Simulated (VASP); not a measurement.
# Li3Sn: relaxation of cell and atoms with LDA

Crystal: Li3Sn.

```
CELL_PARAMETERS angstrom
0.00000 3.27187 3.27187
3.27187 0.00000 3.27187
3.27187 3.27187 0.00000
ATOMIC_POSITIONS crystal
Li 0.25000 0.25000 0.25000
Li 0.75000 0.75000 0.75000
Li 0.50000 0.50000 0.50000
Sn 0.00000 0.00000 0.00000
```

- Program: VASP 6.6.1
- Task: relaxation of cell and atoms
- Functional: LDA
- Potentials or basis: VASP PAW LDA potentials, release 64 (Li_sv, Sn_d)
- Cutoff: 750 eV
- k mesh: 6 × 6 × 6
- Occupations: methfessel-paxton, width 0.1 eV
- Spin: no spin polarisation
- Dipole correction: no
- Further INCAR settings: ALGO = Normal; EDIFF = 1e-07; IBRION = 2; EDIFFG = -0.005; NSW = 80; ISIF = 3

```yaml
Relaxed_volume: 16.25 Å³/atom
Relaxed_cell: a = 4.513 Å, b = 4.513 Å, c = 4.513 Å, α = 60.00°, β = 60.00°, γ = 60.00°
Space_group_after_relaxing_to_0.1_Å: Fm-3m (No. 225)
Energy_gained_by_relaxing: 9.6 meV/atom
Ionic_steps: 3
Pressure_after_relaxing: 0.0 GPa
Band_gap_on_the_k_mesh: zero (an odd number of electrons rules out a gap without spin polarisation)
```

The path:
| step | energy change (eV) | largest force (eV/Å) | pressure (GPa) | volume (Å³) |
| --- | --- | --- | --- | --- |
| 1 | 0.0000 | 0.0000 | -2.28 | 70.05 |
| 2 | -0.0279 | 0.0000 | -1.28 | 67.55 |
| 3 | -0.0384 | 0.0000 | -0.03 | 65.02 |

Final structure:
```
Li Sn
1.0
     0.00000    3.19152    3.19152
     3.19152    0.00000    3.19152
     3.19152    3.19152    0.00000
Li Sn
3 1
Cartesian
  1.5958 1.5958 1.5958
  4.7873 4.7873 4.7873
  3.1915 3.1915 3.1915
  0.0000 0.0000 0.0000
```

Levels at points of the mesh, in eV from the Fermi level:
```tsv
k point	band 10	band 11	band 12	band 13	band 14	band 15
(0.00, 0.00, 0.00)	1.35	1.35	1.35	3.48	3.48	3.48
(0.50, 0.00, 0.00)	-3.29	0.48	0.48	2.66	2.66	3.65
(0.50, 0.50, 0.00)	-2.74	-1.47	-1.47	1.50	3.76	8.42
```

It took 62 s on 1 thread of Intel(R) Xeon(R) Platinum 8488C (Sapphire Rapids), on a shared host, peak memory 0.22 GiB.

Caveat: spin-orbit coupling is left out, which moves the levels of the heavy elements.
